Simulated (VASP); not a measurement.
## SrIr2: electronic free energy of the static lattice less the lowest against volume, fitted and tested on a withheld row

System: SrIr2, 2 Sr and 4 Ir in the cell, space group Fd-3m. From the study “SrIr2 with r2SCAN: from relaxation to properties”.

Method: r2SCAN; plane waves and PAW (Sr_sv, Ir) (VASP 6.6.1). Settings shared by all rows: PAW datasets (Sr_sv, Ir), PAW release PBE 64, 6×6×6 k-mesh, ENCUT 400 eV, ISMEAR 1, SIGMA 0.2 eV. Spin-orbit coupling is left out, and with elements this heavy it would split and shift bands near the Fermi level. The k-sampling is coarse for a metal, so the Fermi level, pressures and the shape of the cell carry errors. On so coarse a mesh, imaginary modes of a metal may be numerical noise or a true instability. No search among competing phases was made, and a listed structure need not be the one stable at ambient conditions. All values are for a static lattice at zero temperature.

Each row is one run; the cell is scaled evenly and the fractional positions agree within 0.0002.

The table, with one value held back:

```tsv
volume (Å³/atom)	electronic free energy of the static lattice less the lowest (meV/atom)
17.944	?
18.325	16.87
18.707	4.10
19.089	0.00
19.471	3.62
19.853	14.08
20.234	30.65
```

Q: What electronic free energy of the static lattice less the lowest should the row at volume = 17.944 Å³/atom hold? Fit a suitable law to the other rows.

**Law.** Energy against volume follows the Birch–Murnaghan form, which is a polynomial in the Eulerian strain: third order, a cubic in t = (V/19.089)^(−2/3) − 1. In symbols, E = c0 + c1 t + c2 t² + c3 t³, with electronic free energy of the static lattice less the lowest in meV/atom.

**Fit.** Least squares on 6 rows gives c0 = 1.6718e-4, c1 = 7.4478, c2 = 21635.8 and c3 = 8338.33.

```tsv
volume (Å³/atom)	t	computed	fit	computed − fit
18.325	0.027605	16.87	16.868	0.002
18.707	0.013568	4.10	4.105	-0.005
19.089	0	0.00	0.000	0.000
19.471	-0.013122	3.62	3.609	0.011
19.853	-0.025823	14.08	14.091	-0.011
20.234	-0.03809	30.65	30.646	0.004
```

The slope vanishes at t = -1.72e-4, so the minimum lies at V = 19.089 × (1 + t)^(−3/2) = 19.09 Å³/atom. There B = V d²E/dV² = (4/9)(1 + t)² (d²E/dt²) / V = 161 GPa.

**Prediction.** At volume = 17.944 Å³/atom, t = 0.0421, so the law predicts 39.283 meV/atom. The computed value is 39.37 meV/atom, 0.087 above the prediction. The row lies beyond the fitted rows, so this is an extrapolation. The miss is 13 times the rms residual of the fit, 0.007.

Measured cost of this study's runs, whether or not they are used above (VASP, SCF, r2SCAN, SrIr2, 6 atoms, k-mesh 6×6×6, cutoff 400 eV): 7 runs, 45 to 50 s each, on 4 MPI ranks of Intel Xeon Platinum 8259CL at 2.50GHz (Skylake/Cascade Lake), shared host.

[Lines on the potential files, build, host, timing and source positions are cut from VASP's logs without a mark.]

[Logs are printed without paths, hosts, clocks, repeated set-up lines and the standing remarks that a program may print on its own settings, such as how far it seeks lower states.]

[Hosts, paths, dates, database ids (printed as entryN), source tags and the programs' standing remarks are cut or masked in the printed files.]

[A measured line is paired with the nearest computed mode of its activity, which favours agreement.]

[In band tables of VASP the shares of atoms and orbitals are scaled to a sum of 1 inside the atoms' spheres.]
